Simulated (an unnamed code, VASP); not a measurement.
## Cross-check of CmAs between VASP and the unnamed code

Aim: how closely do two programs agree when they are given the same cell, functional and k mesh?

Method: plane waves, with VASP 6.6.1 beside it; relaxation of cell and atoms at PBEsol, DFT+U, in the unnamed code.

In doubt: an open 5f shell, unless half filled, can sit in one of many states, so energies may not be the lowest and differences between runs may mislead.

**1. Starting point**

Symmetry: Fm-3m, No. 225, cubic system. The conventional cell has a = 5.901 Å, b = 5.901 Å, c = 5.901 Å, α = 90.00°, β = 90.00°, γ = 90.00°. Cm has 6 As at 2.95 Å nearest. Nearest to As lie 6 Cm at 2.95 Å. Farther neighbours are not listed.

As a file:

```xyz
2
Lattice="0.0000 2.9505 2.9505 2.9505 0.0000 2.9505 2.9505 2.9505 0.0000" Properties=species:S:1:pos:R:3 pbc="T T T"
Cm    2.9505    2.9505    2.9505
As    0.0000    0.0000    0.0000
```

**2. VASP: relaxation of cell and atoms, PBEsol, DFT+U**

The relaxed volume is the usual yardstick between codes: its relative difference is about their pressure difference at one cell divided by the bulk modulus.

Lines of VASP's logs that name or quote its potential files are left out.

Input file INCAR:

```
SYSTEM = CmAs
PREC = Accurate
ENCUT = 400
EDIFF = 1E-06
NELM = 100
ISMEAR = -1
SIGMA = 0.05
LREAL = .FALSE.
ALGO = Normal
GGA = PS
ISPIN = 2
MAGMOM = 7 0
LDAU = .TRUE.
LDAUTYPE = 2
LDAUL = 3 -1
LDAUU = 7 0
LDAUJ = 0 0
LDAUPRINT = 1
LASPH = .TRUE.
LMAXMIX = 6
LORBIT = 11
LWAVE = .FALSE.
LCHARG = .FALSE.
IBRION = 2
NSW = 60
ISIF = 3
EDIFFG = -0.01
```

Input file POSCAR:

```
CmAs
1.0
    0.0000000000      2.9505000000      2.9505000000
    2.9505000000      0.0000000000      2.9505000000
    2.9505000000      2.9505000000      0.0000000000
Cm As
1 1
Direct
    0.5000000000      0.5000000000      0.5000000000
    0.0000000000      0.0000000000      0.0000000000
```

Input file KPOINTS:

```
Automatic mesh
0
Gamma
6 6 6
0 0 0
```

Potentials, in the order of the species: Cm and As (PBE family, release 64).

On the command line:

```sh
$ mpirun -np 1 vasp_std
```

Numbers of over 12 decimals in the logs are rounded to 6 here.

What it wrote:

```text
[banner, memory and clock lines left out]
running    1 mpi-ranks, on    1 nodes
 distrk:  each k-point on    1 cores,    1 groups
 distr:  one band on    1 cores,    1 groups

 POSCAR found type information on POSCAR CmAs
 POSCAR found :  2 types and       2 ions
|                                                                             |
|               ----> ADVICE to this user running VASP <----                  |
|                                                                             |
|     You enforced a specific xc type in the INCAR file but a different       |
|     [... a line on the potential file left out ...]
|     I HOPE YOU KNOW WHAT YOU ARE DOING!                                     |
|                                                                             |

 LDA part: xc-table for (Slater+PW92), standard interpolation
 POSCAR, INCAR and KPOINTS ok, starting setup
 FFT: planning ... GRIDC
 FFT: planning ... GRID_SOFT
 FFT: planning ... GRID
 WAVECAR not read
 entering main loop
       N       E                     dE             d eps       ncg     rms          rms(c)
DAV:   1     0.148791493190E+03    0.14879E+03   -0.94069E+03  1232   0.125E+03
DAV:   2     0.245144213903E+01   -0.14634E+03   -0.13854E+03  1448   0.254E+02
DAV:   3    -0.185598484706E+02   -0.21011E+02   -0.20302E+02  1390   0.959E+01
DAV:   4    -0.202501930362E+02   -0.16903E+01   -0.16821E+01  2119   0.218E+01
DAV:   5    -0.202671776748E+02   -0.16985E-01   -0.16975E-01  1500   0.207E+00    0.330E+01
DAV:   6    -0.244741748946E+02   -0.42070E+01   -0.18068E+01  1550   0.507E+01    0.285E+01
DAV:   7    -0.253060721466E+02   -0.83190E+00   -0.14251E+00  1719   0.954E+00    0.142E+01
DAV:   8    -0.244532885133E+02    0.85278E+00   -0.11312E+00  1654   0.122E+01    0.110E+01
DAV:   9    -0.251238762201E+02   -0.67059E+00   -0.17439E-01  1744   0.318E+00    0.645E+00
DAV:  10    -0.252185164258E+02   -0.94640E-01   -0.38805E-02  1967   0.154E+00    0.217E+00
DAV:  11    -0.252077335860E+02    0.10783E-01   -0.23726E-02  1724   0.136E+00    0.104E+00
DAV:  12    -0.252148802000E+02   -0.71466E-02   -0.37413E-03  1733   0.720E-01    0.214E-01
DAV:  13    -0.252151832935E+02   -0.30309E-03   -0.64952E-04  1647   0.189E-01    0.155E-01
DAV:  14    -0.252152164167E+02   -0.33123E-04   -0.13502E-04  1803   0.102E-01    0.421E-02
DAV:  15    -0.252152195609E+02   -0.31442E-05   -0.15989E-05  2067   0.277E-02    0.461E-02
DAV:  16    -0.252152195675E+02   -0.65597E-08   -0.22412E-06  1309   0.138E-02
   1 F= -.25215220E+02 E0= -.25213652E+02  d E =-.252152E+02  mag=     7.0033
 curvature:   0.00 expect dE= 0.000E+00 dE for cont linesearch  0.000E+00
 trial: gam= 0.00000 g(F)=  0.147E-64 g(S)=  0.396E-03 ort = 0.000E+00 (trialstep = 0.100E+01)
 search vector abs. value=  0.396E-03
 bond charge predicted
       N       E                     dE             d eps       ncg     rms          rms(c)
DAV:   1    -0.252296603265E+02   -0.14441E-01   -0.20962E-01  2051   0.334E+00    0.142E+00
DAV:   2    -0.252149162334E+02    0.14744E-01   -0.42343E-02  1988   0.185E+00    0.378E-01
DAV:   3    -0.252141057458E+02    0.81049E-03   -0.10254E-02  2132   0.560E-01    0.249E-01
DAV:   4    -0.252145014857E+02   -0.39574E-03   -0.11795E-03  2106   0.234E-01    0.136E-01
DAV:   5    -0.252147225252E+02   -0.22104E-03   -0.24278E-04  2089   0.660E-02    0.123E-01
DAV:   6    -0.252149874588E+02   -0.26493E-03   -0.15296E-04  2142   0.788E-02    0.815E-02
DAV:   7    -0.252152280746E+02   -0.24062E-03   -0.47075E-04  2217   0.133E-01    0.427E-02
DAV:   8    -0.252152434870E+02   -0.15412E-04   -0.38426E-05  2081   0.354E-02    0.228E-02
DAV:   9    -0.252152427785E+02    0.70846E-06   -0.37730E-06  1493   0.152E-02
   2 F= -.25215243E+02 E0= -.25213669E+02  d E =-.232110E-04  mag=     7.0023
 trial-energy change:   -0.000023  1 .order   -0.000041   -0.000396    0.000313
 step:   0.5201(harm=  0.5580)  dis= 0.00000  next Energy=   -25.215320 (dE=-0.100E-03)
 bond charge predicted
       N       E                     dE             d eps       ncg     rms          rms(c)
DAV:   1    -0.252187053903E+02   -0.34619E-02   -0.48680E-02  2072   0.161E+00    0.655E-01
DAV:   2    -0.252152298716E+02    0.34755E-02   -0.10243E-02  2009   0.891E-01    0.173E-01
DAV:   3    -0.252150544942E+02    0.17538E-03   -0.24611E-03  2118   0.273E-01    0.133E-01
DAV:   4    -0.252151421239E+02   -0.87630E-04   -0.23559E-04  2035   0.108E-01    0.670E-02
DAV:   5    -0.252151970169E+02   -0.54893E-04   -0.55636E-05  2165   0.339E-02    0.626E-02
DAV:   6    -0.252152639491E+02   -0.66932E-04   -0.41262E-05  2088   0.436E-02    0.387E-02
DAV:   7    -0.252153178367E+02   -0.53888E-04   -0.11706E-04  2243   0.653E-02    0.181E-02
DAV:   8    -0.252153200385E+02   -0.22019E-05   -0.64450E-06  1626   0.140E-02    0.753E-03
DAV:   9    -0.252153206564E+02   -0.61790E-06   -0.81325E-07  1039   0.657E-03
   3 F= -.25215321E+02 E0= -.25213751E+02  d E =-.101089E-03  mag=     7.0028
 curvature:  -0.28 expect dE=-0.901E-08 dE for cont linesearch -0.901E-08
 trial: gam= 0.00000 g(F)=  0.477E-60 g(S)=  0.325E-07 ort =-0.359E-05 (trialstep = 0.904E+00)
 search vector abs. value=  0.326E-07
 reached required accuracy - stopping structural energy minimisation
```

OUTCAR, selected parts (step 2):

```text
ion  position               nearest neighbor table
   1  0.500  0.500  0.500-   2 2.95   2 2.95   2 2.95   2 2.95   2 2.95   2 2.95
   2  0.000  0.000  0.000-   1 2.95   1 2.95   1 2.95   1 2.95   1 2.95   1 2.95

  LATTYP: Found a face centered cubic cell.
 ALAT       =     5.9010000000

 Subroutine GETGRP returns: Found 48 space group operations
 (whereof 48 operations were pure point group operations)

The static configuration has the point symmetry O_h .

 Found     16 irreducible k-points:

   k-points           NKPTS =     16   k-points in BZ     NKDIM =     16   number of bands    NBANDS=     19

   dimension x,y,z NGX =    28 NGY =   28 NGZ =   28
   dimension x,y,z NGXF=    56 NGYF=   56 NGZF=   56

   ENCUT  =  400.0 eV  29.40 Ry    5.42 a.u.   6.80  6.80  6.80*2*pi/ulx,y,z

   NELECT =      23.0000    total number of electrons

 k-points in reciprocal lattice and weights: Automatic mesh
   0.00000000  0.00000000  0.00000000       0.005
   0.16666667  0.00000000  0.00000000       0.037
   0.33333333  0.00000000  0.00000000       0.037
   0.50000000  0.00000000  0.00000000       0.019
   0.16666667  0.16666667  0.00000000       0.028
   0.33333333  0.16666667  0.00000000       0.111
   0.50000000  0.16666667  0.00000000       0.111
  -0.33333333  0.16666667  0.00000000       0.111
  -0.16666667  0.16666667  0.00000000       0.056
[...]
-0.33333333  0.33333333  0.16666667       0.111
  -0.33333333  0.50000000  0.16666667       0.056

atom =   1  type =  1  l = 3

 onsite density matrix

spin component  1

  0.9953  0.0000  0.0004 -0.0000  0.0000  0.0000  0.0000
  0.0000  0.9943  0.0000  0.0000 -0.0000 -0.0000 -0.0000
  0.0004  0.0000  0.9951 -0.0000 -0.0000 -0.0000  0.0000
 -0.0000  0.0000 -0.0000  0.9957 -0.0000  0.0000  0.0000
  0.0000 -0.0000 -0.0000 -0.0000  0.9951  0.0000 -0.0004
  0.0000 -0.0000 -0.0000  0.0000  0.0000  0.9947 -0.0000
  0.0000 -0.0000  0.0000  0.0000 -0.0004 -0.0000  0.9953

spin component  2

  0.0086  0.0000  0.0034  0.0000 -0.0000 -0.0000 -0.0000
  0.0000  0.0005 -0.0000 -0.0000  0.0000  0.0000  0.0000
  0.0034 -0.0000  0.0068  0.0000  0.0000  0.0000 -0.0000
  0.0000 -0.0000  0.0000  0.0112  0.0000 -0.0000  0.0000
 -0.0000  0.0000  0.0000  0.0000  0.0068 -0.0000 -0.0034
 -0.0000  0.0000  0.0000 -0.0000 -0.0000  0.0042  0.0000
 -0.0000  0.0000 -0.0000  0.0000 -0.0034  0.0000  0.0086

 occupancies and eigenvectors

  o =  0.0005  v =  0.0000  0.0000  0.0000  0.0000  0.0000  0.0000  0.0000  0.0000 -1.0000 -0.0000  0.0000  0.0000  0.0000  0.0000      0.0000  0.0000  0.0000  0.0000  0.0000  0.0000  0.0000  0.0000  0.0000  0.0000  0.0000  0.0000  0.0000  0.0000
  o =  0.0042  v =  0.0000  0.0000  0.0000  0.0000  0.0000  0.0000  0.0000  0.6124  0.0000 -0.7906 -0.0000 -0.0011  0.0013 -0.0008      0.0000  0.0000  0.0000  0.0000  0.0000  0.0000  0.0000  0.0000  0.0000  0.0000  0.0000  0.0000  0.0000  0.0000
  o =  0.0042  v =  0.0000  0.0000  0.0000  0.0000  0.0000  0.0000  0.0000  0.0008  0.0000 -0.0011 -0.0000  0.7906  0.0040  0.6124      0.0000  0.0000  0.0000  0.0000  0.0000  0.0000  0.0000  0.0000  0.0000  0.0000  0.0000  0.0000  0.0000  0.0000
  o =  0.0042  v =  0.0000  0.0000  0.0000  0.0000  0.0000  0.0000  0.0000  0.0008 -0.0000 -0.0011 -0.0000  0.0032 -1.0000  0.0025      0.0000  0.0000  0.0000  0.0000  0.0000  0.0000  0.0000  0.0000  0.0000  0.0000  0.0000  0.0000  0.0000  0.0000
  o =  0.0112  v =  0.0000  0.0000  0.0000  0.0000  0.0000  0.0000  0.0000  0.0000 -0.0000  0.0000 -1.0000  0.0018  0.0000 -0.0023      0.0000  0.0000  0.0000  0.0000  0.0000  0.0000  0.0000  0.0000  0.0000  0.0000  0.0000  0.0000  0.0000  0.0000
  o =  0.0112  v =  0.0000  0.0000  0.0000  0.0000  0.0000  0.0000  0.0000  0.7906 -0.0000  0.6124  0.0000  0.0000  0.0000 -0.0000      0.0000  0.0000  0.0000  0.0000  0.0000  0.0000  0.0000  0.0000  0.0000  0.0000  0.0000  0.0000  0.0000  0.0000
  o =  0.0112  v =  0.0000  0.0000  0.0000  0.0000  0.0000  0.0000  0.0000 -0.0000  0.0000  0.0000  0.0029  0.6124 -0.0000 -0.7906      0.0000  0.0000  0.0000  0.0000  0.0000  0.0000  0.0000  0.0000  0.0000  0.0000  0.0000  0.0000  0.0000  0.0000
  o =  0.9943  v =  0.0000 -1.0000 -0.0000 -0.0000 -0.0000 -0.0000 -0.0000  0.0000  0.0000  0.0000  0.0000  0.0000  0.0000  0.0000      0.0000  0.0000  0.0000  0.0000  0.0000  0.0000  0.0000  0.0000  0.0000  0.0000  0.0000  0.0000  0.0000  0.0000
  o =  0.9947  v = -0.0003 -0.0000  0.0004 -0.0000  0.6377  0.5911  0.4939  0.0000  0.0000  0.0000  0.0000  0.0000  0.0000  0.0000      0.0000  0.0000  0.0000  0.0000  0.0000  0.0000  0.0000  0.0000  0.0000  0.0000  0.0000  0.0000  0.0000  0.0000
  o =  0.9947  v =  0.0019  0.0000 -0.0024  0.0000  0.4673 -0.8066  0.3620  0.0000  0.0000  0.0000  0.0000  0.0000  0.0000  0.0000      0.0000  0.0000  0.0000  0.0000  0.0000  0.0000  0.0000  0.0000  0.0000  0.0000  0.0000  0.0000  0.0000  0.0000
  o =  0.9947  v = -0.6124 -0.0000  0.7906 -0.0000  0.0011 -0.0028  0.0009  0.0000  0.0000  0.0000  0.0000  0.0000  0.0000  0.0000      0.0000  0.0000  0.0000  0.0000  0.0000  0.0000  0.0000  0.0000  0.0000  0.0000  0.0000  0.0000  0.0000  0.0000
  o =  0.9957  v =  0.0000 -0.0000 -0.0000  0.0422  0.6118 -0.0000 -0.7899  0.0000  0.0000  0.0000  0.0000  0.0000  0.0000  0.0000      0.0000  0.0000  0.0000  0.0000  0.0000  0.0000  0.0000  0.0000  0.0000  0.0000  0.0000  0.0000  0.0000  0.0000
  o =  0.9957  v =  0.7906 -0.0000  0.6124 -0.0000  0.0000 -0.0000  0.0000  0.0000  0.0000  0.0000  0.0000  0.0000  0.0000  0.0000      0.0000  0.0000  0.0000  0.0000  0.0000  0.0000  0.0000  0.0000  0.0000  0.0000  0.0000  0.0000  0.0000  0.0000
  o =  0.9957  v = -0.0000  0.0000 -0.0000 -0.9991  0.0258 -0.0000 -0.0334  0.0000  0.0000  0.0000  0.0000  0.0000  0.0000  0.0000      0.0000  0.0000  0.0000  0.0000  0.0000  0.0000  0.0000  0.0000  0.0000  0.0000  0.0000  0.0000  0.0000  0.0000

 average (electrostatic) potential at core
       1 -86.9471       2 -45.9458

 E-fermi :   7.1612

 spin component 1
 k-point     1 :       0.0000    0.0000    0.0000
  band No.  band energies     occupation
    ...
      8       1.0807      1.00000
      9       1.2109      1.00000
     10       1.3653      1.00000
     11       1.3653      1.00000
     12       1.3653      1.00000
     13       8.1295      0.00000
     14       8.1295      0.00000
     15       8.1295      0.00000
     16       8.3384      0.00000
     17       8.3384      0.00000
    ...

 k-point     2 :       0.1667    0.0000    0.0000
  band No.  band energies     occupation
    ...
     11       1.3329      1.00000
     12       1.3668      1.00000
     13       5.8633      1.00000
     14       6.6614      0.99995
     15       6.6614      0.99995
     16       8.8490      0.00000
     17       8.9161      0.00000
     18       8.9161      0.00000
     19      11.2636      0.00000

 k-point     3 :       0.3333    0.0000    0.0000
  band No.  band energies     occupation
    ...
     11       1.2828      1.00000
     12       1.3698      1.00000
     13       3.6649      1.00000
     14       5.4355      1.00000
     15       5.4355      1.00000
     16       9.5772      0.00000
     17      10.1525      0.00000
     18      10.1525      0.00000
     19      13.4731      0.00000

 k-point     4 :       0.5000    0.0000    0.0000
  band No.  band energies     occupation
    ...
     11       1.3714      1.00000
     12       1.4667      1.00000
     13       2.5102      1.00000
     14       4.9905      1.00000
     15       4.9905      1.00000
     16      11.1579      0.00000
     17      11.1579      0.00000
     18      11.2385      0.00000
     19      11.2392      0.00000

 k-point     5 :       0.1667    0.1667    0.0000
  band No.  band energies     occupation
    ...
     11       1.3379      1.00000
     12       1.3379      1.00000
     13       5.2394      1.00000
     14       7.1367      0.62024
     15       7.1367      0.62024
     16       7.6884      0.00003
     17       9.6378      0.00000
     18      10.0723      0.00000
     19      10.2017      0.00000

 k-point     6 :       0.3333    0.1667    0.0000
  band No.  band energies     occupation
    ...
     11       1.3005      1.00000
     12       1.3389      1.00000
     13       4.0843      1.00000
     14       5.7997      1.00000
     15       6.2566      1.00000
     16       8.2094      0.00000
     17      10.4935      0.00000
     18      10.5573      0.00000
     19      11.9922      0.00000

  Total        0.0006704      0.0006704      0.0006704     -0.0000000      0.0000000      0.0000000
  in kB        0.0209672      0.0209672      0.0209672     -0.0000000      0.0000000      0.0000000
  external PRESSURE =       0.0209672 kB  Pullay stress =       0.0000000 kB

  energy-cutoff  :      400.00
  volume of cell :       51.23
      direct lattice vectors                 reciprocal lattice vectors
     0.000000000  2.947762576  2.947762576    -0.169620174  0.169620174  0.169620174
     2.947762576 -0.000000000  2.947762576     0.169620174 -0.169620174  0.169620174
     2.947762576  2.947762576  0.000000000     0.169620174  0.169620174 -0.169620174

 POSITION                                       TOTAL-FORCE (eV/Angst)
 -----------------------------------------------------------------------------------
      2.94776      2.94776      2.94776        -0.000000     -0.000000      0.000000
      0.00000      0.00000      0.00000         0.000000      0.000000     -0.000000
 -----------------------------------------------------------------------------------
    total drift:                                0.000000      0.000000      0.000000

  FREE ENERGIE OF THE ION-ELECTRON SYSTEM (eV)
  ---------------------------------------------------
  free  energy   TOTEN  =       -25.2153206564 eV

  energy  without entropy=      -25.2121805584  energy(sigma->0) =      -25.21375061

 reached required accuracy - stopping structural energy minimisation

 total charge
# of ion       s       p       d       f       tot
--------------------------------------------------
    1        2.157   6.238   0.759   6.994  16.149
    2        1.211   1.646   0.017   0.000   2.874
--------------------------------------------------
tot          3.369   7.884   0.776   6.994  19.023

 magnetization (x)
# of ion       s       p       d       f       tot
--------------------------------------------------
    1        0.017  -0.103   0.128   6.903   6.945
    2       -0.013  -0.099   0.005   0.000  -0.107
--------------------------------------------------
tot          0.005  -0.203   0.132   6.903   6.838

[... 6 further parts left out ...]
```

CONTCAR:

```
CmAs
   1.00000000000000
     0.0000000000000000    2.9477625755290537    2.9477625755290537
     2.9477625755290537   -0.0000000000000000    2.9477625755290537
     2.9477625755290537    2.9477625755290537    0.0000000000000000
  Cm              As
     1     1
Direct
     0.5000000000000000    0.5000000000000000    0.5000000000000000
     0.0000000000000000    0.0000000000000000    0.0000000000000000
```

[end of part 1 of 2]

[Lines on the potential files, build, host, timing and source positions are cut from VASP's logs without a mark.]

[Logs are printed without paths, hosts, clocks, repeated set-up lines and the standing remarks that a program may print on its own settings, such as how far it seeks lower states.]

[Hosts, paths, dates, database ids (printed as entryN), source tags and the programs' standing remarks are cut or masked in the printed files.]
